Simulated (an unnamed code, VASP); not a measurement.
# In2Te5 in two plane-wave programs

Aim: how closely do two programs agree when they are given the same cell, functional and k mesh? Of the first pair: The structure shown is the start of the unnamed-code relaxation below; VASP solves that cell, so the two are compared at the walk's first step.

Method: plane waves, with VASP 6.6.1 beside it; PBEsol with D3(BJ), in the unnamed code.

## (1) The structure

The cell holds 7 atoms: 5 Te and 2 In. Cell: a = 4.348 Å, b = 8.770 Å, c = 35.400 Å, α = 90.0°, β = 90.0°, γ = 75.7°. It derives from In2Te5. Vacuum lies along c.

Coordinates:

```cif
data_structure
_symmetry_space_group_name_H-M 'P 1'
_symmetry_Int_Tables_number 1
_cell_length_a 4.3480
_cell_length_b 8.7701
_cell_length_c 35.4000
_cell_angle_alpha 90.000
_cell_angle_beta 90.000
_cell_angle_gamma 75.668
_cell_volume 1307.87
loop_
_atom_site_label
_atom_site_type_symbol
_atom_site_fract_x
_atom_site_fract_y
_atom_site_fract_z
_atom_site_occupancy
Te1 Te 0.76757 0.46513 0.44212 1
Te2 Te 0.02112 0.97527 0.45138 1
Te3 Te 0.33040 0.38857 0.49970 1
Te4 Te 0.60993 0.80108 0.54983 1
Te5 Te 0.84299 0.31261 0.55788 1
In6 In 0.62442 0.76991 0.46847 1
In7 In 0.00809 0.00642 0.53282 1
```

## (2) the unnamed code: relaxation, PBEsol with D3(BJ)

The unnamed code runs on its PAW soft_1 files.

The two programs are compared at the cell with which this relaxation starts, whose forces are those of its first step.

input.yaml

```yaml
crystal:
  lattice:
    - [4.3480003671, 0.0, 0.0]
    - [2.1709282202, 8.4971283626, 0.0]
    - [0.0, 0.0, 35.4]
  atoms:
    - { symbol: Te, position: [0.767573, 0.46512995, 0.4421152847] }
    - { symbol: Te, position: [0.02111837, 0.9752725, 0.4513786874] }
    - { symbol: In, position: [0.62442464, 0.76990815, 0.4684718642] }
    - { symbol: Te, position: [0.33039983, 0.38856743, 0.4996978549] }
    - { symbol: In, position: [0.00809204, 0.00641588, 0.5328234258] }
    - { symbol: Te, position: [0.60993045, 0.80107803, 0.5498276967] }
    - { symbol: Te, position: [0.84299499, 0.31261325, 0.5578847153] }
  periodic: [true, true, false]
kpoints:
  mp_grid: { grid: [6, 2, 1] }
hamiltonian:
  xc: pbesol
  dispersion: d3bj
  pseudopotentials: { kind: paw, paw: { folder: soft_1 }, xc_functional: pbe }
scf:
  occupations: { method: fermi_dirac, width: 0.02 }
relax:
  f_tol: 0.01
  max_steps: 100
  cell: {}
```

The run is started by

```sh
$ dft run input.yaml --threads 8 --pin off --max-ram 17510MiB --backend cpu --events-out ev --progress --plain --runs-dir out
```

Numbers of over 12 decimals in the logs are rounded to 6 here.

Log:

```text
Engine: dft, aarch64-unknown-linux-gnu
Pseudopotentials: kind: paw
Pseudopotential: Te, paw, valence charge 16, recommended cutoff 420 eV (normal), soft_1/Te.paw
Pseudopotential: In, paw, valence charge 13, recommended cutoff 420 eV (normal), soft_1/In.paw
Functional definition: PBEsol
  exchange = pbesol_x
  correlation = pbesol_c
Crystal: 7 atoms, lattice volume = 1307.871 Å³
Basis set: ecut = 420 eV, 25533 PW (Γ), exchange–correlation on 60×120×480 points (8 copies of the dense FFT grid, shifted against one another)
Bands: 64, of which v1, the nominal top of the filled ones, is band 53 counted from 1 (52 counted from 0)
Symmetry: 1 space group operations
Space group: P1 (ITA 1), of the structure as read, at distance tolerance 1.1e-4 Å
k-points: 8 of 12 (time reversal used)
Non-local potential: Te, projectors of the file, l = 0: 2, l = 1: 2, l = 2: 2, l = 3: 1
Non-local potential: In, projectors of the file, l = 0: 2, l = 1: 2, l = 2: 2, l = 3: 1
PAW form: soft (Blöchl's): semilocal exchange-correlation on the pseudo side does not see the compensation charge
PAW frozen core: Te, regenerated for the run's functional, and the local potential with it (the file was generated under x = pbe(κ = 0.804, μ = 0.219515), c = pbe(β = 0.066725))
PAW frozen core: In, regenerated for the run's functional, and the local potential with it (the file was generated under x = pbe(κ = 0.804, μ = 0.219515), c = pbe(β = 0.066725))
PAW one-centre angular grid: Te, 590 points (default); XC on 64 Gauss nodes
PAW one-centre angular grid: In, 590 points (default); XC on 64 Gauss nodes
Initial density: superposition of atomic densities (neutral atoms: chi_scale 0, normalization atom)
Initial wavefunctions: pseudopotential atomic-orbital guess
Functional: x = pbesol(κ = 0.804, μ = 0.123457), c = pbesol(β = 0.046)
iter 1 solved again at ethr=1.23e-3 eV; its pass at ethr=3.10e-3 eV (dr2=1.31e0 eV) is discarded
SCF iter   1: F=—  HF=-45561.820872 eV  |F-HF|=—  |Δ(HF+E_count)|=         —  Δρ=8.55e-3  dr2=1.29e0  ethr=1.23e-3  ⟨swp⟩=2.1  Hψ=3485  notcnv=0
preconditioner: auto → Resta (q_TF=auto, 1.795 Å⁻¹)  ε∞=1.5  [insulator: Δε(μ)=1.287 eV  Ē_g=11.368 eV  σ=0.020 eV  W_gap=1.00  n_scr=124 (ndim 8)  ℏωp=7.7 eV  f_vac=0.774  D(μ)=0.00/eV (n_scr^D=0)  ε∞_Penn≈1.5  vacuum switching on, ρ_ref=9.4e-3 e/Å³]
SCF iter   2: F=—  HF=-45561.477566 eV  |F-HF|=—  |Δ(HF+E_count)|=   3.43e-1  Δρ=4.26e-3  dr2=1.95e-1  ethr=1.22e-3  ⟨swp⟩=4.1  Hψ=990  notcnv=0
SCF iter   3: F=—  HF=-45561.474654 eV  |F-HF|=—  |Δ(HF+E_count)|=   2.91e-3  Δρ=1.69e-3  dr2=2.37e-1  ethr=1.84e-4  ⟨swp⟩=4.8  Hψ=1216  notcnv=0  defer=53
SCF iter   4: F=—  HF=-45561.512529 eV  |F-HF|=—  |Δ(HF+E_count)|=   3.79e-2  Δρ=1.88e-3  dr2=7.80e-1  ethr=1.84e-4  ⟨swp⟩=4.2  Hψ=640  notcnv=0  defer=53  recentre
SCF iter   5: F=—  HF=-45561.453058 eV  |F-HF|=—  |Δ(HF+E_count)|=   5.95e-2  Δρ=6.05e-4  dr2=2.40e-2  ethr=1.84e-4  ⟨swp⟩=3.5  Hψ=633  notcnv=0  defer=53
SCF iter   6: F=—  HF=-45561.451793 eV  |F-HF|=—  |Δ(HF+E_count)|=   1.27e-3  Δρ=1.95e-4  dr2=6.57e-4  ethr=2.26e-5  ⟨swp⟩=2.2  Hψ=611  notcnv=0  defer=53
SCF iter   7: F=—  HF=-45561.451949 eV  |F-HF|=—  |Δ(HF+E_count)|=   1.56e-4  Δρ=7.66e-5  dr2=9.12e-5  ethr=6.19e-7  ⟨swp⟩=3.6  Hψ=1018  notcnv=0  defer=53
SCF iter   8: F=—  HF=-45561.451911 eV  |F-HF|=—  |Δ(HF+E_count)|=   3.78e-5  Δρ=2.91e-5  dr2=1.75e-5  ethr=8.60e-8  ⟨swp⟩=3.0  Hψ=926  notcnv=0  defer=53
SCF iter   9: F=—  HF=-45561.451912 eV  |F-HF|=—  |Δ(HF+E_count)|=   1.11e-6  Δρ=8.69e-6  dr2=1.91e-6  ethr=1.65e-8  ⟨swp⟩=3.0  Hψ=798  notcnv=0  defer=53
SCF iter  10: F=—  HF=-45561.451913 eV  |F-HF|=—  |Δ(HF+E_count)|=   2.89e-7  Δρ=3.80e-6  dr2=5.55e-7  ethr=1.80e-9  ⟨swp⟩=3.2  Hψ=959  notcnv=0  defer=53
SCF iter  11: F=-45561.451913 eV  HF=-45561.451913 eV  |F-HF|=1.25e-8  |Δ(HF+E_count)|=   3.25e-8  Δρ=1.76e-6  dr2=6.41e-8  ethr=9.43e-11  ⟨swp⟩=4.8  Hψ=2427  notcnv=0
SCF 1 converged in 11 iterations: F = -45561.451913 eV  dr2 = 6.41e-8
  greatest PAW one-centre occupation: 0.999 electrons in one spin orbital (limit 2), on the Te atom at site 3 (counted from 0), in its partial waves of l = 2
relax step   1: F+E_penalty+E_count = -45561.45191259 eV  Δ(F+E_penalty+E_count) = +0.000e0 eV  max|allowed force component| = 3.049e-1 eV/Å  Δτ_max = 0.0000 Å  P = -1.513 N/m  Ω = 1307.871 Å³  fix = [c, alpha, beta]  reactions: c +0.000 N/m; alpha +0.000, beta +0.000 N/m/rad  (11 SCF iters, dr2 threshold 1.00e-7 eV, accepted)
[...]
relax step   7: F+E_penalty+E_count = -45561.61503875 eV  Δ(F+E_penalty+E_count) = -5.225e-3 eV  max|allowed force component| = 2.241e-2 eV/Å  Δτ_max = 0.0360 Å  P = -0.019 N/m  Ω = 1202.407 Å³  energy of the carried Pulay correction = +3.377e-3 eV  fix = [c, alpha, beta]  reactions: c -0.000 N/m; alpha +0.000, beta +0.000 N/m/rad  (12 SCF iters, accepted)
[...]
relax step   8: F+E_penalty+E_count = -45561.61536170 eV  Δ(F+E_penalty+E_count) = -3.229e-4 eV  max|allowed force component| = 3.576e-2 eV/Å  Δτ_max = 0.0147 Å  P = -0.003 N/m  Ω = 1200.648 Å³  energy of the carried Pulay correction = +3.437e-3 eV  fix = [c, alpha, beta]  reactions: c +0.000 N/m; alpha +0.000, beta -0.000 N/m/rad  (7 SCF iters, dr2 threshold 3.14e-8 eV, accepted)
[...]
relax step   9: F+E_penalty+E_count = -45561.61548373 eV  Δ(F+E_penalty+E_count) = -1.220e-4 eV  max|allowed force component| = 1.257e-3 eV/Å  Δτ_max = 0.0041 Å  P = +0.003 N/m  Ω = 1200.537 Å³  energy of the carried Pulay correction = +3.441e-3 eV  fix = [c, alpha, beta]  reactions: c +0.000 N/m; alpha -0.000, beta -0.000 N/m/rad  (6 SCF iters, dr2 threshold 7.99e-8 eV, accepted)
[...]
relax step  10: F+E_penalty+E_count = -45561.61238512 eV  Δ(F+E_penalty+E_count) = +3.099e-3 eV  max|allowed force component| = 1.390e-3 eV/Å  Δτ_max = 0.0000 Å  P = -0.002 N/m  Ω = 1200.537 Å³  fix = [c, alpha, beta]  reactions: c -0.000 N/m; alpha +0.000, beta -0.000 N/m/rad  stress off target by 5.66e-3 N/m on what of the cell is left free  SCF on the basis re-selected at this cell (its energy is not comparable with the rows above)  (8 SCF iters)
basis re-selected at this cell: Δ(F+E_penalty+E_count) = +3.099e-3 eV, ΔP = -0.005 N/m vs the last step (what re-selecting the basis moved, of the pressure what is left beyond the Pulay correction that the steps carried, after the strain that the cell walked since its last selection, with what the two solves' SCF thresholds leave and, on support functions, any second-order correction that the steps lacked; it is no m [...]
SCF converged after 8 iterations
Free energy (F): -45561.612385 eV
Harris-Foulkes:  -45561.612385 eV  (|F-HF|=2.11e-10)
Internal energy: -45561.612385 eV  (E = F + TS)
E sigma→0 (E₀):  -45561.612385 eV
Fermi energy:    -4.397019 eV
--- Per-component energies (eV) ---
  E_band       = -2798.572336
  E_kinetic    = 1300.544587
  E_local      = -218979.450612  (includes V_loc(G=0)·N_el)
  E_nonlocal   = 997.479177
  E_hartree    = 108551.244058
  E_xc         = -890.586747
  E_vxc        = -687.905162  (∫ρ·V_xc dr)
  E_paw        = -31241.549721  (= ΣΔE_a)
  E_vpaw       = -2531.729097  (= ΣTr[D̂ρ^β])
  E_aug_tail   = 0.000681  (compensation charges beyond the density's cutoff)
  E_ewald      = 94700.046895
  E_disp       = -1.686566  (pairwise vdW)
  E_core_change = 2.345863  (= ΣΔE_core)
  E_smearing   = -0.000000  (= −TS)
  E_closure    = -0.000000  (closes the sum)
  Σ components = -45561.612385   (vs F -45561.612385, Δ=0.00e0)
--- Forces (eV/Å), atoms counted from 1 ---
  atom   1  Te    -0.00046548     0.00039558    -0.00117624
  atom   2  Te     0.00125738    -0.00041624    -0.00138993
  atom   3  In    -0.00123260    -0.00105464    -0.00102064
  atom   4  Te    -0.00002237     0.00097388     0.00020514
  atom   5  In    -0.00046152     0.00116619     0.00132120
  atom   6  Te     0.00013122    -0.00136795     0.00125509
  atom   7  Te     0.00079339     0.00030303     0.00080470
  max |Σ_I F_I| component: 6.85e-7 eV/Å
--- 2D stress c σ (N/m, compression-positive) ---
        0.001542       0.001241       0.000000
        0.001241      -0.005447      -0.000000
        0.000000      -0.000000      -0.000000
  P = ½ c Tr σ = -0.0020 N/m
--- Relaxed structure (9 steps of the walk, 7 accepted, 1 SCFs on fresh bases) ---
  F+E_penalty+E_count = -45561.61238512 eV   max|allowed force component| = 1.390e-3 eV/Å   (the final SCF, on the basis selected at the relaxed cell)
  cell:  # Å, volume = 1200.5369 Å³
    - [4.228488, -0.011640, 0]
    - [2.088509, 8.014487, 0]
    - [0, 0, 35.4]
  atoms:
    - { symbol: Te, position: [0.784025, 0.448865, 0.441560] }
    - { symbol: Te, position: [0.018270, 0.987990, 0.451712] }
    - { symbol: In, position: [0.625359, 0.767520, 0.468420] }
    - { symbol: Te, position: [0.314908, 0.388387, 0.500323] }
    - { symbol: In, position: [0.00467946, 0.00935886, 0.532193] }
    - { symbol: Te, position: [0.611645, 0.788928, 0.548903] }
    - { symbol: Te, position: [0.845646, 0.327936, 0.559089] }
```

Run time: 80 s. Hardware: 8 threads of Arm Neoverse V1, shared host; peak memory 2.7 GiB.

## (3) VASP: single point, PBEsol with D3(BJ), start cell, pair 1

The same cell, functional, mesh and smearing now go to VASP, with its own data sets.

Lines of VASP's logs that name or quote its potential files are left out.

INCAR

```
SYSTEM = In2Te5
PREC = Accurate
ENCUT = 400
EDIFF = 1E-06
NELM = 120
ISMEAR = -1
SIGMA = 0.02
LREAL = .FALSE.
ALGO = Normal
GGA = PS
IVDW = 12
NBANDS = 35
LORBIT = 11
LWAVE = .FALSE.
LCHARG = .FALSE.
ISIF = 2
LDIPOL = .TRUE.
IDIPOL = 3
DIPOL = 0.5 0.5 0.5
LVHAR = .TRUE.
LASPH = .TRUE.
GGA_COMPAT = .FALSE.
EFERMI = MIDGAP
NELMDL = -8
KPAR = 2
```

POSCAR

```
In2Te5
1.0
    4.3480000000      0.0000000000      0.0000000000
    2.1709280000      8.4971280000      0.0000000000
    0.0000000000      0.0000000000     35.4000000000
Te In
5 2
Direct
    0.7675729754      0.4651299827      0.4421152825
    0.0211183153      0.9752725862      0.4513787006
    0.3303999850      0.3885674077      0.4996978531
    0.6099305800      0.8010780819      0.5498276836
    0.8429949612      0.3126132736      0.5578847175
    0.6244247620      0.7699081384      0.4684718644
    0.0080921050      0.0064159325      0.5328234181
```

KPOINTS

```
Automatic mesh
0
Gamma
6 2 1
0 0 0
```

Potentials, in the order of the species: Te and In_d (PBE family, release 64).

The run is started by

```sh
$ mpirun -np 2 vasp_std
```

Log:

```text
[banner, memory and clock lines left out]
running    2 mpi-ranks, on    1 nodes
 distrk:  each k-point on    1 cores,    2 groups
 distr:  one band on    1 cores,    1 groups

 POSCAR found type information on POSCAR TeIn
 POSCAR found :  2 types and       7 ions
|                                                                             |
|               ----> ADVICE to this user running VASP <----                  |
|                                                                             |
|     You enforced a specific xc type in the INCAR file but a different       |
|     [... a line on the potential file left out ...]
|     I HOPE YOU KNOW WHAT YOU ARE DOING!                                     |
|                                                                             |

 LDA part: xc-table for (Slater+PW92), standard interpolation
 POSCAR, INCAR and KPOINTS ok, starting setup
 FFT: planning ... GRIDC
 FFT: planning ... GRID_SOFT
 FFT: planning ... GRID
 WAVECAR not read
 entering main loop
       N       E                     dE             d eps       ncg     rms          rms(c)
DAV:   1     0.363201295039E+03    0.36320E+03   -0.16062E+04   752   0.879E+02
DAV:   2     0.186908796019E+02   -0.34451E+03   -0.34071E+03   749   0.237E+02
DAV:   3    -0.230699640584E+02   -0.41761E+02   -0.41622E+02   666   0.933E+01
DAV:   4    -0.249026410939E+02   -0.18327E+01   -0.18296E+01   813   0.244E+01
DAV:   5    -0.249436433733E+02   -0.41002E-01   -0.40996E-01   845   0.346E+00
DAV:   6    -0.249445400477E+02   -0.89667E-03   -0.89666E-03   880   0.466E-01
DAV:   7    -0.249445701597E+02   -0.30112E-04   -0.30112E-04   861   0.858E-02
DAV:   8    -0.249445715550E+02   -0.13953E-05   -0.13950E-05   776   0.166E-02    0.137E+01
DAV:   9    -0.246260868755E+02    0.31848E+00   -0.51105E-01   727   0.911E+00    0.833E+00
DAV:  10    -0.245609918297E+02    0.65095E-01   -0.48122E-01   805   0.477E+00    0.145E+00
DAV:  11    -0.245559859620E+02    0.50059E-02   -0.43632E-02   764   0.179E+00    0.119E+00
DAV:  12    -0.245540358940E+02    0.19501E-02   -0.57706E-03   813   0.520E-01    0.701E-01
DAV:  13    -0.245532211662E+02    0.81473E-03   -0.40265E-03   818   0.560E-01    0.147E-01
DAV:  14    -0.245532358618E+02   -0.14696E-04   -0.86952E-04   757   0.165E-01    0.136E-01
[...]
DAV:  22    -0.245540669264E+02   -0.92151E-04   -0.25829E-06   513   0.450E-03    0.606E-03
DAV:  23    -0.245541018024E+02   -0.34876E-04   -0.63442E-07   487   0.306E-03    0.305E-03
DAV:  24    -0.245541260163E+02   -0.24214E-04   -0.33906E-07   468   0.247E-03    0.132E-03
DAV:  25    -0.245541401886E+02   -0.14172E-04   -0.14697E-07   468   0.205E-03    0.700E-04
DAV:  26    -0.245541443307E+02   -0.41422E-05   -0.35494E-08   393   0.129E-03    0.643E-04
DAV:  27    -0.245541481632E+02   -0.38325E-05   -0.32786E-08   378   0.875E-04    0.319E-04
DAV:  28    -0.245541498482E+02   -0.16850E-05   -0.15608E-08   347   0.800E-04    0.208E-04
DAV:  29    -0.245541504909E+02   -0.64274E-06   -0.28404E-09   313   0.585E-04
   1 F= -.26098380E+02 E0= -.26098380E+02  d E =-.722851E-13
```

Hardware: 2 MPI ranks of Intel Xeon Platinum 8375C at 2.90GHz (Ice Lake), shared host.

(Part 1 of 2 ends here.)

[Lines on the potential files, build, host, timing and source positions are cut from VASP's logs without a mark.]

[Logs are printed without paths, hosts, clocks, repeated set-up lines and the standing remarks that a program may print on its own settings, such as how far it seeks lower states.]

[Hosts, paths, dates, database ids (printed as entryN), source tags and the programs' standing remarks are cut or masked in the printed files.]

[VASP runs that did not converge can be left out without a line of their own.]
